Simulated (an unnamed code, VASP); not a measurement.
# WN2: VASP beside the unnamed code, part 2 of 2

One calculation is typed for both programs; each brings its own data sets. How far apart do they land? The cell is taken from a series of runs on this material, whose earlier steps may have relaxed, scaled, displaced or heated it; both programs get it as it stands.

VASP 6.6.1 and the unnamed code.

So far: The structure; VASP: dielectric response, LDA.

## (3) the unnamed code: dielectric response, LDA

Level of this step: the unnamed code beside VASP: Kohn-Sham DFT, plane waves, LDA (unnamed code).

The unnamed code runs on its default PAW (the set named soft_2) files.

The same cell, functional (in two slightly different forms) and mesh now go to the unnamed code, which takes its cutoff from its data sets.

The input, input.yaml:

```yaml
crystal:
  lattice:
    - [2.9164117219, 0.0, 0.0]
    - [-1.4582058609, 2.525686639, 0.0]
    - [0.0, 0.0, 3.90110873]
  atoms:
    - { symbol: W, position: [0.6666666667, 0.3333333333, 0.5] }
    - { symbol: "N", position: [0.0, 0.0, 0.81824904] }
    - { symbol: "N", position: [0.0, 0.0, 0.18175096] }
kpoints:
  mp_grid: { grid: [9, 9, 6] }
hamiltonian:
  xc: lda
scf:
  occupations: { method: fixed }
dielectric: {}
```

Started as:

```
dft run input.yaml --threads 1 --pin off --max-ram 1382MiB --backend cpu --events-out ev --progress --plain --runs-dir out
```

Numbers of over 12 decimals in the logs are rounded to 6 here.

What it wrote:

```text
Engine: dft, aarch64-unknown-linux-gnu
Pseudopotentials: kind: paw
Pseudopotential: W, paw, valence charge 14, recommended cutoff 420 eV (normal), W.paw
Pseudopotential: N, paw, valence charge 5, recommended cutoff 420 eV (normal), N.paw
Functional definition: SPW92
  exchange = slater_x
  correlation = pw_c
Crystal: 3 atoms, lattice volume = 28.735 Å³
Basis set: ecut = 420 eV, 565 PW (Γ), exchange–correlation on 40×40×54 points (8 copies of the dense FFT grid, shifted against one another)
Bands: 16, of which v1, the nominal top of the filled ones, is band 12 counted from 1 (11 counted from 0)
Symmetry: 12 space group operations
k-points: 140 of 486 (irreducible under 2 space group operations, time reversal used)
Non-local potential: W, projectors of the file, l = 0: 3, l = 1: 2, l = 2: 2, l = 3: 1
Non-local potential: N, projectors of the file, l = 0: 2, l = 1: 2, l = 2: 1
PAW form: soft (Blöchl's): semilocal exchange-correlation on the pseudo side does not see the compensation charge
PAW frozen core: W, regenerated for the run's functional, and the local potential with it (the file was generated under x = pbe(κ = 0.804, μ = 0.219515), c = pbe(β = 0.066725))
PAW frozen core: N, regenerated for the run's functional, and the local potential with it (the file was generated under x = pbe(κ = 0.804, μ = 0.219515), c = pbe(β = 0.066725))
PAW one-centre angular grid: W, 590 points (default); XC on 64 Gauss nodes
PAW one-centre angular grid: N, 110 points (default); XC on 64 Gauss nodes
Initial density: superposition of atomic densities (neutral atoms: chi_scale 0, normalization atom), corrected by the library's trained network
Initial wavefunctions: pseudopotential atomic-orbital guess
Functional: x = slater, c = lda
SCF iter   1: F=—  HF=-10879.174584 eV  |F-HF|=—  |Δ(HF+E_count)|=         —  Δρ=1.89e-2  dr2=1.03e-1  ethr=1.77e-3  ⟨swp⟩=4.4  Hψ=10467  notcnv=0  defer=249
preconditioner: auto → none  [insulator: Δε(μ)=1.157 eV  Ē_g=11.714 eV  n_scr=8 (ndim 8)  ℏωp=27.7 eV  f_vac=0.001  ε∞_Penn≈6.6]
SCF iter   2: F=—  HF=-10879.181014 eV  |F-HF|=—  |Δ(HF+E_count)|=   6.43e-3  Δρ=1.72e-2  dr2=1.24e-1  ethr=4.30e-4  ⟨swp⟩=2.3  Hψ=4439  notcnv=0  defer=275
SCF iter   3: F=—  HF=-10879.154665 eV  |F-HF|=—  |Δ(HF+E_count)|=   2.63e-2  Δρ=5.02e-3  dr2=2.28e-3  ethr=4.30e-4  ⟨swp⟩=2.1  Hψ=3364  notcnv=0  defer=277
SCF iter   4: F=—  HF=-10879.154362 eV  |F-HF|=—  |Δ(HF+E_count)|=   3.02e-4  Δρ=5.08e-4  dr2=4.05e-5  ethr=9.50e-6  ⟨swp⟩=2.6  Hψ=4254  notcnv=0  defer=280
SCF iter   5: F=—  HF=-10879.154356 eV  |F-HF|=—  |Δ(HF+E_count)|=   6.52e-6  Δρ=8.56e-5  dr2=6.21e-7  ethr=1.69e-7  ⟨swp⟩=2.3  Hψ=3727  notcnv=0  defer=98
SCF iter   6: F=—  HF=-10879.154356 eV  |F-HF|=—  |Δ(HF+E_count)|=   9.20e-9  Δρ=2.28e-5  dr2=9.96e-8  ethr=2.59e-9  ⟨swp⟩=1.6  Hψ=2990  notcnv=0  defer=2
SCF iter   7: F=—  HF=-10879.154356 eV  |F-HF|=—  |Δ(HF+E_count)|=   2.46e-8  Δρ=1.61e-6  dr2=9.30e-10  ethr=4.15e-10  ⟨swp⟩=2.5  Hψ=3482  notcnv=0  defer=2
SCF iter   8: F=-10879.154356 eV  HF=-10879.154356 eV  |F-HF|=2.18e-11  |Δ(HF+E_count)|=  1.36e-10  Δρ=3.36e-7  dr2=3.19e-11  ethr=1.00e-12  ⟨swp⟩=5.2  Hψ=7834  notcnv=0
SCF 1 converged in 8 iterations: F = -10879.154356 eV  dr2 = 3.19e-11
  greatest PAW one-centre occupation: 1.000 electrons in one spin orbital (limit 2), on the W atom at site 0 (counted from 0), in its partial waves of l = 0
NSCF: frozen V_eff on 4 k-points
DFPT response loops at Γ: preconditioner auto → Resta (q_TF=auto, 2.648 Å⁻¹)  ε∞=6.9 (no band partly filled); β = 1.00, the filter's whole step (`scf.mixing.beta` (0.50) is not read by the response loops at its default; to damp them type it under 1.00, their step now; it binds the ground state too); Broyden in place of MSR1
── the response to a field inside a basis, on 10×10×6 k-points: an SCF that follows is theirs, and a resumed run solves both again ──
Bands: 13, of which v1, the nominal top of the filled ones, is band 12 counted from 1 (11 counted from 0)
k-points: 90 of 600 (irreducible under 4 space group operations, time reversal used)
Initial density: handed on by an earlier stage of this run
Initial wavefunctions: pseudopotential atomic-orbital guess (no wavefunctions were taken with the density)
Eigensolver: Dense (90 Hₖ)
SCF iter   1: F=—  HF=-10879.159824 eV  |F-HF|=—  |Δ(HF+E_count)|=         —  Δρ=7.88e-4  dr2=2.75e-5  ethr=1.00e-1
preconditioner: auto → none  [insulator: Δε(μ)=1.431 eV  Ē_g=10.151 eV  n_scr=8 (ndim 8)  ℏωp=27.7 eV  f_vac=0.000  ε∞_Penn≈8.5]
SCF iter   2: F=—  HF=-10879.159824 eV  |F-HF|=—  |Δ(HF+E_count)|=   3.87e-7  Δρ=4.01e-4  dr2=1.71e-5  ethr=1.14e-7
SCF iter   3: F=—  HF=-10879.159827 eV  |F-HF|=—  |Δ(HF+E_count)|=   2.66e-6  Δρ=2.65e-4  dr2=1.96e-5  ethr=7.12e-8
SCF iter   4: F=-10879.159823 eV  HF=-10879.159823 eV  |F-HF|=1.32e-8  |Δ(HF+E_count)|=   3.78e-6  Δρ=3.01e-5  dr2=7.69e-8  ethr=7.12e-8
SCF 1 converged in 4 iterations: F = -10879.159823 eV  dr2 = 7.69e-8
DFPT response loops at Γ: preconditioner auto → Resta (q_TF=auto, 2.648 Å⁻¹)  ε∞=6.5 (no band partly filled); β = 1.00, the filter's whole step (`scf.mixing.beta` (0.50) is not read by the response loops at its default; to damp them type it under 1.00, their step now; it binds the ground state too); Broyden in place of MSR1
SCF converged after 8 iterations
Free energy (F): -10879.154356 eV
Harris-Foulkes:  -10879.154356 eV  (|F-HF|=2.18e-11)
Internal energy: -10879.154356 eV  (E = F + TS)
E sigma→0 (E₀):  -10879.154356 eV
Fermi energy:    17.336038 eV
--- Per-component energies (eV) ---
  E_band       = -94.488314
  E_kinetic    = 714.144369
  E_local      = -1069.860444  (includes V_loc(G=0)·N_el)
  E_nonlocal   = 98.434193
  E_hartree    = 361.794778
  E_xc         = -383.892229
  E_vxc        = -390.760110  (∫ρ·V_xc dr)
  E_paw        = -8545.480697  (= ΣΔE_a)
  E_vpaw       = -170.036006  (= ΣTr[D̂ρ^β])
  E_aug_tail   = 0.000136  (compensation charges beyond the density's cutoff)
  E_ewald      = -2054.737703
  E_core_change = 0.443241  (= ΣΔE_core)
  E_smearing   = -0.000000  (= −TS)
  E_closure    = 0.000000  (closes the sum)
  Σ components = -10879.154356   (vs F -10879.154356, Δ=0.00e0)
--- Band table (eV; the first three rows and the last of 140) ---
  k-point 0: bands = [... 8 lower, 11.2541, 15.2274, 15.2274, 16.1489, 18.6586, 18.6586, 20.8653, 21.5820]
  k-point 1: bands = [... 8 lower, 11.4060, 14.6671, 14.6671, 15.9340, 19.1539, 19.1539, 20.9706, 21.5274]
  k-point 2: bands = [... 8 lower, 11.8411, 13.6587, 13.6587, 15.0625, 19.6968, 19.6968, 21.5343, 21.6817]
  k-point 139: bands = [... 8 lower, 11.6080, 11.8831, 15.2770, 16.1501, 18.6681, 21.3728, 21.4619, 21.9837]
--- Dielectric response (ions clamped): 3 representative field directions + reference, inside a basis on a mesh of 600 k-points (Σ response iterations 15) ---
  ε∞ (high-frequency dielectric tensor):
       15.032104    -0.000000     0.000000
       -0.000000    15.032104     0.000000
        0.000000     0.000000    10.975200
  Born effective charges Z* (e; rows j = field, columns β = displacement):
    site 0:
         0.37427    0.00000    0.00000
         0.00000    0.37427    0.00000
        -0.00000    0.00000   -0.47140
    site 1:
        -0.18713   -0.00000   -0.00000
        -0.00000   -0.18713    0.00000
         0.00000   -0.00000    0.23570
    site 2:
        -0.18713   -0.00000    0.00000
        -0.00000   -0.18713   -0.00000
        -0.00000    0.00000    0.23570
  Z* charge neutrality: 2.875e-3 e pre-enforcement
  solved inside a basis spanned on kpoints, on 10×10×6 k-points, its susceptibility summed on 14×14×10: ε∞ is read to err by 6.0e-2, Z* by 1.9e-2 e (field_mesh: kpoints solves on kpoints); Z* is corrected for what the basis lacks
```

Wall time 70 s (1 thread of Arm Neoverse V1, shared host); peak memory 0.5 GiB.

## (4) Side by side

Known differences besides the potentials themselves: the two LDA forms differ slightly; fixed occupations in the unnamed code, narrow Gaussian smearing in VASP; VASP's response is taken on the typed mesh, the unnamed code refines its own for the field response alone; the data sets hold 24 valence electrons in the unnamed code (on its default PAW (the set named soft_2) files) and 16 in VASP; the cutoff is 420 eV in the unnamed code and 520 eV in VASP; VASP's log shows a relativistic correction to its local exchange, the unnamed code's none. Total energies have different zeros and are not compared.

Compared:

```
quantity  unnamed  VASP  difference
   ε∞ xx   15.03  14.70     +2.22 %
   ε∞ yy   15.03  14.70     +2.22 %
   ε∞ zz   10.98  10.95     +0.27 %
```

## (5) Outcome

| Quantity | Value |
| --- | --- |
| difference in ε∞ xx (dielectric response, LDA) | 2.2 % |

**Reading.** The difference in ε∞ xx is 2.2 % (dielectric response, LDA), within the 5 % picked in this series as the mark of a large difference. The data sets hold unlike numbers of valence electrons (24 in the unnamed code and 16 in VASP), so part of the differences may come from the potentials. Such differences can come from data sets, numerical settings and the points named under the comparisons, not from the functional's error against experiment.

[Lines on the potential files, build, host, timing and source positions are cut from VASP's logs without a mark.]

[Logs are printed without paths, hosts, clocks, repeated set-up lines and the standing remarks that a program may print on its own settings, such as how far it seeks lower states.]

[Hosts, paths, dates, database ids (printed as entryN), source tags and the programs' standing remarks are cut or masked in the printed files.]

[VASP runs that did not converge can be left out without a line of their own.]
